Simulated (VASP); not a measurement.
# Moments of CaFe2As2 at several levels of theory

Aim: the magnetic moments of CaFe2As2 at several levels of theory. The starting structure is a computed structure from the Materials Project. The reference starts from antiferromagnetic moments, in one pattern that fits into this cell.

Program: VASP 6.6.1. Level of theory: Kohn-Sham DFT with plane waves and PAW; PBEsol, LDA, PBE, r2SCAN and PBEsol + spin-orbit coupling. Results are calculated unless marked as measured.

**1. Starting point**

It takes space group Fmmm (No. 69, orthorhombic). Conventional cell: a = 5.488 Å, b = 5.495 Å, c = 11.802 Å, α = 90.00°, β = 90.00°, γ = 90.00°. As has 4 Fe at 2.45 Å and 1 As at 2.92 Å and 4 Ca at 3.11 Å nearest. Nearest to Fe lie 4 As at 2.45 Å. Ca has 8 As at 3.11 Å nearest. Farther neighbours are not listed.

**2. Run with PBEsol**

PBEsol restores the gradient expansion of exchange and is tuned for the cells of solids.

Input file INCAR:

```
SYSTEM = CaFe2As2
PREC = Accurate
ENCUT = 400
EDIFF = 1E-06
NELM = 150
ISMEAR = 1
SIGMA = 0.15
LREAL = .FALSE.
ALGO = Normal
GGA = PS
NBANDS = 26
ISPIN = 2
MAGMOM = 0 0 3 -3 0
LMAXMIX = 4
LORBIT = 11
LWAVE = .FALSE.
LCHARG = .FALSE.
KPAR = 4
```

Input file POSCAR:

```
CaFe2As2
1.0
    0.0000000000      2.7476037344      5.9011939204
    2.7440008356      0.0000000000      5.9011939204
    2.7440008356      2.7476037344      0.0000000000
As Fe Ca
2 2 1
Direct
    0.1237645000      0.1237645000      0.8762355000
    0.8762355000      0.8762355000      0.1237645000
    0.7500000000      0.7500000000      0.7500000000
    0.2500000000      0.2500000000      0.2500000000
    0.5000000000      0.5000000000      0.5000000000
```

Input file KPOINTS:

```
Automatic mesh
0
Gamma
8 8 8
0 0 0
```

Potentials, in the order of the species: As, Fe and Ca_sv (PBE family, release 64).

On the command line:

```console
$ mpirun -np 4 vasp_std
```

Log:

```text
[banner, memory and clock lines left out]
running    4 mpi-ranks, on    1 nodes
 distrk:  each k-point on    1 cores,    4 groups
 distr:  one band on    1 cores,    1 groups

 POSCAR found type information on POSCAR AsFeCa
 POSCAR found :  3 types and       5 ions
|                                                                             |
|               ----> ADVICE to this user running VASP <----                  |
|                                                                             |
|     You enforced a specific xc type in the INCAR file but a different       |
|     [... a line on the potential file left out ...]
|     I HOPE YOU KNOW WHAT YOU ARE DOING!                                     |
|                                                                             |

 LDA part: xc-table for (Slater+PW92), standard interpolation
 POSCAR, INCAR and KPOINTS ok, starting setup
 FFT: planning ... GRIDC
 FFT: planning ... GRID_SOFT
 FFT: planning ... GRID
 WAVECAR not read
 entering main loop
       N       E                     dE             d eps       ncg     rms          rms(c)
DAV:   1     0.247309370861E+03    0.24731E+03   -0.13548E+04  9880   0.115E+03
DAV:   2    -0.165229197488E+02   -0.26383E+03   -0.25474E+03  9884   0.329E+02
DAV:   3    -0.355232129351E+02   -0.19000E+02   -0.18370E+02 16176   0.888E+01
DAV:   4    -0.364348407319E+02   -0.91163E+00   -0.90067E+00 14784   0.176E+01
DAV:   5    -0.364905549260E+02   -0.55714E-01   -0.55641E-01 16968   0.352E+00    0.203E+01
DAV:   6    -0.524412879206E+02   -0.15951E+02   -0.13513E+02 14360   0.134E+02    0.523E+01
DAV:   7    -0.323896883007E+02    0.20052E+02   -0.56297E+01 13248   0.982E+01    0.543E+00
DAV:   8    -0.325129388118E+02   -0.12325E+00   -0.63455E+00 15622   0.152E+01    0.265E+00
DAV:   9    -0.324130355044E+02    0.99903E-01   -0.63641E-01 16596   0.703E+00    0.118E+00
DAV:  10    -0.324177021498E+02   -0.46666E-02   -0.62506E-02 13630   0.166E+00    0.477E-01
DAV:  11    -0.324184074700E+02   -0.70532E-03   -0.94440E-03 16326   0.890E-01    0.574E-01
DAV:  12    -0.324174889957E+02    0.91847E-03   -0.43674E-03 15968   0.843E-01    0.102E-01
DAV:  13    -0.324175145869E+02   -0.25591E-04   -0.11381E-03 12614   0.222E-01    0.578E-02
DAV:  14    -0.324175048230E+02    0.97639E-05   -0.79727E-05 15904   0.675E-02    0.283E-02
DAV:  15    -0.324175052316E+02   -0.40860E-06   -0.26528E-05 16240   0.472E-02    0.988E-03
DAV:  16    -0.324175054285E+02   -0.19689E-06   -0.49769E-06 12526   0.192E-02
   1 F= -.32417505E+02 E0= -.32414370E+02  d E =-.940666E-02  mag=    -0.0000
```

Wall time 2.8 min (4 MPI ranks of AMD EPYC 7R43, shared host); peak memory 1.6 GiB.

Lines that name or quote the potential files are left out of all logs, and their timing lines are given in words.

OUTCAR, selected parts (step 2):

```text
ion  position               nearest neighbor table
   1  0.124  0.124  0.876-   4 2.45   4 2.45   3 2.45   3 2.45
   2  0.876  0.876  0.124-   3 2.45   3 2.45   4 2.45   4 2.45
   3  0.750  0.750  0.750-   2 2.45   2 2.45   1 2.45   1 2.45   4 2.74   4 2.74   4 2.75   4 2.75

  LATTYP: Found a face centered orthorhombic cell.
 ALAT       =     5.4880016712
 B/A-ratio  =     1.0013130094
 C/A-ratio  =     2.1505802199

 Subroutine GETGRP returns: Found  8 space group operations
 (whereof  8 operations were pure point group operations)

The static configuration has the point symmetry D_2h.

 Found     95 irreducible k-points:

   k-points           NKPTS =     95   k-points in BZ     NKDIM =     95   number of bands    NBANDS=     26

   dimension x,y,z NGX =    42 NGY =   42 NGZ =   28
   dimension x,y,z NGXF=    84 NGYF=   84 NGZF=   56

   ENCUT  =  400.0 eV  29.40 Ry    5.42 a.u.  10.62 10.61  6.33*2*pi/ulx,y,z

   NELECT =      36.0000    total number of electrons

 k-points in reciprocal lattice and weights: Automatic mesh
   0.00000000  0.00000000  0.00000000       0.002
   0.12500000 -0.00000000  0.00000000       0.016
   0.25000000 -0.00000000  0.00000000       0.016
   0.37500000 -0.00000000 -0.00000000       0.016
   0.50000000 -0.00000000  0.00000000       0.008
   0.12500000  0.12500000  0.00000000       0.004
   0.25000000  0.12500000  0.00000000       0.016
   0.37500000  0.12500000 -0.00000000       0.016
   0.50000000  0.12500000 -0.00000000       0.016
[...]
-0.12500000  0.37500000  0.50000000       0.004
   0.00000000  0.50000000  0.50000000       0.002

 average (electrostatic) potential at core
       1 -49.0849       2 -49.0849       3 -43.6889       4 -43.6889       5 -44.5482

 E-fermi :   5.3516

 spin component 1
 k-point     1 :       0.0000    0.0000    0.0000
  band No.  band energies     occupation
    ...
     14       3.3577      1.00000
     15       4.9578      1.00065
     16       5.0327      1.00521
     17       5.0337      1.00533
     18       5.2458      0.96182
     19       5.9501     -0.00000
     20       6.0574     -0.00000
     21       6.9787     -0.00000
     22       6.9791     -0.00000
     23       7.4527     -0.00000
    ...

 k-point     2 :       0.1250   -0.0000    0.0000
  band No.  band energies     occupation
    ...
     14       3.4129      1.00000
     15       4.5920      1.00000
     16       4.9504      1.00051
     17       4.9960      1.00202
     18       5.2661      0.90607
     19       5.7911     -0.00014
     20       6.0953     -0.00000
     21       6.7889     -0.00000
     22       6.9955     -0.00000
     23       8.1170     -0.00000
    ...

 k-point     3 :       0.2500   -0.0000    0.0000
  band No.  band energies     occupation
    ...
     14       3.4153      1.00000
     15       4.1571      1.00000
     16       4.7240      1.00000
     17       4.8269      1.00000
     18       5.2724      0.88539
     19       5.5754     -0.02802
     20       6.1322     -0.00000
     21       6.6266     -0.00000
     22       7.4408     -0.00000
     23       7.7676     -0.00000
    ...

 k-point     4 :       0.3750   -0.0000   -0.0000
  band No.  band energies     occupation
    ...
     14       3.5748      1.00000
     15       3.8942      1.00000
     16       4.4250      1.00000
     17       4.5802      1.00000
     18       5.2262      0.99882
     19       5.5916     -0.02307
     20       5.9543     -0.00000
     21       6.8596     -0.00000
     22       6.9830     -0.00000
     23       8.2195     -0.00000
    ...

 k-point     5 :       0.5000   -0.0000    0.0000
  band No.  band energies     occupation
    ...
     14       3.6695      1.00000
     15       3.7498      1.00000
     16       4.2237      1.00000
     17       4.4820      1.00000
     18       5.2086      1.01958
     19       5.7433     -0.00070
     20       5.8622     -0.00001
     21       6.3501     -0.00000
     22       7.3296     -0.00000
     23       8.2197     -0.00000
    ...

 k-point     6 :       0.1250    0.1250    0.0000
  band No.  band energies     occupation
    ...
     14       3.3683      1.00000
     15       4.8533      1.00001
     16       5.0476      1.00732
     17       5.0488      1.00752
     18       5.2386      0.97711
     19       6.0577     -0.00000
     20       6.0864     -0.00000
     21       7.0469     -0.00000
     22       7.0477     -0.00000
     23       7.3648     -0.00000
    ...

  Total       -3.2821967     -3.3612913     -5.3046714     -0.0000000      0.0000000      0.0000000
  in kB      -59.0972087    -60.5213367    -95.5126397     -0.0000000      0.0000000      0.0000000
  external PRESSURE =     -71.7103950 kB  Pullay stress =       0.0000000 kB

  energy-cutoff  :      400.00
  volume of cell :       88.98
      direct lattice vectors                 reciprocal lattice vectors
     0.000000000  2.747603734  5.901193920    -0.182215688  0.181976751  0.084728617
     2.744000836  0.000000000  5.901193920     0.182215688 -0.181976751  0.084728617
     2.744000836  2.747603734  0.000000000     0.182215688  0.181976751 -0.084728617

 POSITION                                       TOTAL-FORCE (eV/Angst)
 -----------------------------------------------------------------------------------
      2.74400      2.74760      1.46072         0.000000     -0.000000      1.901205
      2.74400      2.74760     10.34167         0.000000     -0.000000     -1.901205
      4.11600      4.12141      8.85179        -0.000000     -0.000000      0.000000
      1.37200      1.37380      2.95060         0.000000      0.000000      0.000000
      2.74400      2.74760      5.90119         0.000000     -0.000000      0.000000
 -----------------------------------------------------------------------------------
    total drift:                               -0.000000     -0.000000      0.000000

  FREE ENERGIE OF THE ION-ELECTRON SYSTEM (eV)
  ---------------------------------------------------
  free  energy   TOTEN  =       -32.4175054285 eV

  energy  without entropy=      -32.4080987707  energy(sigma->0) =      -32.41436988

 total charge
# of ion       s       p       d       tot
------------------------------------------
    1        1.218   1.549   0.061   2.828
    2        1.218   1.549   0.061   2.828
    3        0.375   0.435   6.312   7.123
    4        0.375   0.435   6.312   7.123
    5        2.030   5.842   0.268   8.140
--------------------------------------------------
tot          5.217   9.811  13.014  28.041

 magnetization (x)
# of ion       s       p       d       tot
------------------------------------------
    1        0.000   0.000   0.000   0.000
    2        0.000   0.000   0.000   0.000
    3        0.026   0.038   1.963   2.027
    4       -0.026  -0.038  -1.963  -2.027
    5        0.000   0.000   0.000   0.000
--------------------------------------------------
tot          0.000   0.000   0.000   0.000

[... 1 further part left out ...]
```

The PAW data sets were made with PBE, which is usual practice but a small mismatch for other functionals. At this level the cell is under a tension of 7.2 GPa, so at these settings it is away from equilibrium.

PBEsol: the moments inside the Fe spheres have a mean size of 2.03 μB, and the cell carries 0.00 μB, with no gap.

**3. Run with LDA**

LDA, the lowest rung, knows the local density alone.

INCAR: that of step 2 with these lines changed.

```diff
@@ -9,3 +9,3 @@
 ALGO = Normal
-GGA = PS
+GGA = CA
 NBANDS = 26
```

POSCAR is that of step 2.

KPOINTS is that of step 2.

PAW data sets: As, Fe and Ca_sv (LDA family, release 64).

On the command line:

```console
$ mpirun -np 4 vasp_std
```

Log:

```text
[banner, memory and clock lines left out]
running    4 mpi-ranks, on    1 nodes
[...]
LDA part: xc-table for (Slater(with rela. corr.)+CA(PZ))
 , standard interpolation
 POSCAR, INCAR and KPOINTS ok, starting setup
[...]
entering main loop
       N       E                     dE             d eps       ncg     rms          rms(c)
DAV:   1     0.252519804404E+03    0.25252E+03   -0.13479E+04  9880   0.116E+03
DAV:   2    -0.166963673120E+02   -0.26922E+03   -0.25975E+03  9880   0.334E+02
DAV:   3    -0.362027496323E+02   -0.19506E+02   -0.18815E+02 16284   0.916E+01
DAV:   4    -0.371716950809E+02   -0.96895E+00   -0.95652E+00 14680   0.185E+01
[...]
DAV:  15    -0.337618787129E+02   -0.51558E-05   -0.35229E-05 16536   0.715E-02    0.189E-02
DAV:  16    -0.337618803064E+02   -0.15935E-05   -0.60573E-06 10374   0.297E-02    0.128E-02
DAV:  17    -0.337618806369E+02   -0.33054E-06   -0.35406E-06  9146   0.173E-02
   1 F= -.33761881E+02 E0= -.33759621E+02  d E =-.677846E-02  mag=    -0.0000
```

The job ended after 3.9 min (4 MPI ranks; peak memory 1.4 GiB).

From OUTCAR (step 3):

```text
  Total       -6.1531885     -6.2281589     -8.3440567     -0.0000000      0.0000000      0.0000000
  in kB     -110.7905150   -112.1403853   -150.2379358     -0.0000000      0.0000000      0.0000000
  external PRESSURE =    -124.3896120 kB  Pullay stress =       0.0000000 kB

 POSITION                                       TOTAL-FORCE (eV/Angst)
 -----------------------------------------------------------------------------------
      2.74400      2.74760      1.46072        -0.000000     -0.000000      2.403059
      2.74400      2.74760     10.34167        -0.000000     -0.000000     -2.403059
      4.11600      4.12141      8.85179        -0.000000      0.000000     -0.000000
      1.37200      1.37380      2.95060        -0.000000     -0.000000     -0.000000
      2.74400      2.74760      5.90119         0.000000     -0.000000      0.000000
 -----------------------------------------------------------------------------------
    total drift:                               -0.000000     -0.000000      0.000000

  FREE ENERGIE OF THE ION-ELECTRON SYSTEM (eV)
  ---------------------------------------------------
  free  energy   TOTEN  =       -33.7618806369 eV

  energy  without entropy=      -33.7551021757  energy(sigma->0) =      -33.75962115

 magnetization (x)
# of ion       s       p       d       tot
------------------------------------------
    1        0.000   0.000   0.000   0.000
    2        0.000   0.000   0.000   0.000
    3        0.018   0.028   1.551   1.597
    4       -0.018  -0.028  -1.551  -1.597
    5        0.000   0.000   0.000   0.000
--------------------------------------------------
tot          0.000   0.000  -0.000  -0.000

[... 2 parts as in an earlier step ...]

[... 1 further part left out ...]
[key lines of the parts left out:]
E-fermi :   5.2670
```

LDA: the moments inside the Fe spheres have a mean size of 1.60 μB, and the cell carries 0.00 μB, with no gap.

**4. Run with PBE**

PBE, the usual starting point, adds the gradient of the density.

INCAR: that of step 3 with these lines changed.

```diff
@@ -9,3 +9,3 @@
 ALGO = Normal
-GGA = CA
+GGA = PE
 NBANDS = 26
```

POSCAR is that of step 3.

KPOINTS is that of step 3.

PAW data sets: As, Fe and Ca_sv (PBE family, release 64).

On the command line:

```console
$ mpirun -np 4 vasp_std
```

Log:

```text
[banner, memory and clock lines left out]
running    4 mpi-ranks, on    1 nodes
[...]
LDA part: xc-table for (Slater+PW92), standard interpolation
 POSCAR, INCAR and KPOINTS ok, starting setup
[...]
entering main loop
       N       E                     dE             d eps       ncg     rms          rms(c)
DAV:   1     0.249857238019E+03    0.24986E+03   -0.13585E+04  9880   0.115E+03
DAV:   2    -0.137205658156E+02   -0.26358E+03   -0.25450E+03  9882   0.329E+02
DAV:   3    -0.326498111089E+02   -0.18929E+02   -0.18310E+02 16192   0.887E+01
DAV:   4    -0.335474586168E+02   -0.89765E+00   -0.88731E+00 14648   0.175E+01
[...]
DAV:  14    -0.299542842435E+02   -0.11406E-05   -0.92123E-05 15626   0.691E-02    0.260E-02
DAV:  15    -0.299542897124E+02   -0.54689E-05   -0.24892E-05 15278   0.426E-02    0.863E-03
DAV:  16    -0.299542906445E+02   -0.93215E-06   -0.53975E-06 11788   0.177E-02
   1 F= -.29954291E+02 E0= -.29951522E+02  d E =-.830651E-02  mag=    -0.0000
```

The job ended after 2.6 min (4 MPI ranks; peak memory 1.6 GiB).

OUTCAR, selected parts (step 4):

```text
  Total       -0.7240630     -0.8034653     -2.8145728      0.0000000      0.0000000      0.0000000
  in kB      -13.0370309    -14.4667006    -50.6774606      0.0000000      0.0000000      0.0000000
  external PRESSURE =     -26.0603973 kB  Pullay stress =       0.0000000 kB

 POSITION                                       TOTAL-FORCE (eV/Angst)
 -----------------------------------------------------------------------------------
      2.74400      2.74760      1.46072         0.000000      0.000000      1.659027
      2.74400      2.74760     10.34167         0.000000      0.000000     -1.659027
      4.11600      4.12141      8.85179         0.000000     -0.000000     -0.000000
      1.37200      1.37380      2.95060        -0.000000      0.000000     -0.000000
      2.74400      2.74760      5.90119         0.000000      0.000000      0.000000
 -----------------------------------------------------------------------------------
    total drift:                               -0.000000     -0.000000      0.000000

  FREE ENERGIE OF THE ION-ELECTRON SYSTEM (eV)
  ---------------------------------------------------
  free  energy   TOTEN  =       -29.9542906445 eV

  energy  without entropy=      -29.9459841378  energy(sigma->0) =      -29.95152181

 magnetization (x)
# of ion       s       p       d       tot
------------------------------------------
    1        0.000   0.000   0.000   0.000
    2        0.000   0.000   0.000   0.000
    3        0.028   0.040   2.014   2.081
    4       -0.028  -0.040  -2.014  -2.081
    5        0.000   0.000   0.000   0.000
--------------------------------------------------
tot          0.000   0.000   0.000   0.000

[... 2 parts as in an earlier step ...]

[... 1 further part left out ...]
[key lines of the parts left out:]
E-fermi :   5.5110
```

PBE: the moments inside the Fe spheres have a mean size of 2.08 μB, and the cell carries 0.00 μB, with no gap.

**5. Run with r2SCAN**

r2SCAN adds the kinetic-energy density, costs more than a GGA and is run with LASPH.

INCAR: that of step 4 with these lines changed.

```diff
@@ -9,3 +9,4 @@
 ALGO = Normal
-GGA = PE
+METAGGA = R2SCAN
+LASPH = .TRUE.
 NBANDS = 26
```

POSCAR is that of step 4.

KPOINTS is that of step 4.

On the command line:

```console
$ mpirun -np 4 vasp_std
```

Log:

```text
[banner, memory and clock lines left out]
running    4 mpi-ranks, on    1 nodes
[...]
[... a notice as in an earlier step ...]

 LDA part: xc-table for (None), standard interpolation
 POSCAR, INCAR and KPOINTS ok, starting setup
[...]
entering main loop
       N       E                     dE             d eps       ncg     rms          rms(c)
DAV:   1     0.219761411741E+03    0.21976E+03   -0.14048E+04  9880   0.119E+03
DAV:   2    -0.552504677099E+02   -0.27501E+03   -0.26587E+03  9884   0.341E+02
DAV:   3    -0.760142104194E+02   -0.20764E+02   -0.20133E+02 16176   0.946E+01
DAV:   4    -0.771373189875E+02   -0.11231E+01   -0.11047E+01 15536   0.193E+01
[...]
DAV:  39    -0.674144259095E+02   -0.27774E-04   -0.68053E-05 14736   0.471E-02    0.285E-02
DAV:  40    -0.674143352255E+02    0.90684E-04   -0.78949E-05 14032   0.632E-02    0.255E-02
DAV:  41    -0.674143654734E+02   -0.30248E-04   -0.41791E-05 13166   0.415E-02    0.222E-02
 hard stop encountered!  aborting job ...
|                                                                             |
|           W    W    AA    RRRRR   N    N  II  N    N   GGGG   !!!           |
|           W    W   A  A   R    R  NN   N  II  NN   N  G    G  !!!           |
|           W    W  A    A  R    R  N N  N  II  N N  N  G       !!!           |
|           W WW W  AAAAAA  RRRRR   N  N N  II  N  N N  G  GGG   !            |
|           WW  WW  A    A  R   R   N   NN  II  N   NN  G    G                |
|           W    W  A    A  R    R  N    N  II  N    N   GGGG   !!!           |
|                                                                             |
|     The electronic self-consistency was not achieved in the given           |
|     number of steps (NELM). The forces and other quantities evaluated       |
|     might not be reliable so examine the results carefully. If you find     |
|     spurious results, we suggest increasing NELM, if you were close to      |
|     convergence or switching to a different ALGO or adjusting the           |
|     density mixing parameters otherwise.                                    |
|                                                                             |

 soft stop encountered!  aborting job ...
   1 F= -.67414365E+02 E0= -.67412329E+02  d E =-.610996E-02  mag=    -0.0000
```

Run time: 26 min. Hardware: 4 MPI ranks.

The run was stopped at its time limit.

(Continued in part 2 of 2.)

[Lines on the potential files, build, host, timing and source positions are cut from VASP's logs without a mark.]

[Logs are printed without paths, hosts, clocks, repeated set-up lines and the standing remarks that a program may print on its own settings, such as how far it seeks lower states.]

[Hosts, paths, dates, database ids (printed as entryN), source tags and the programs' standing remarks are cut or masked in the printed files.]
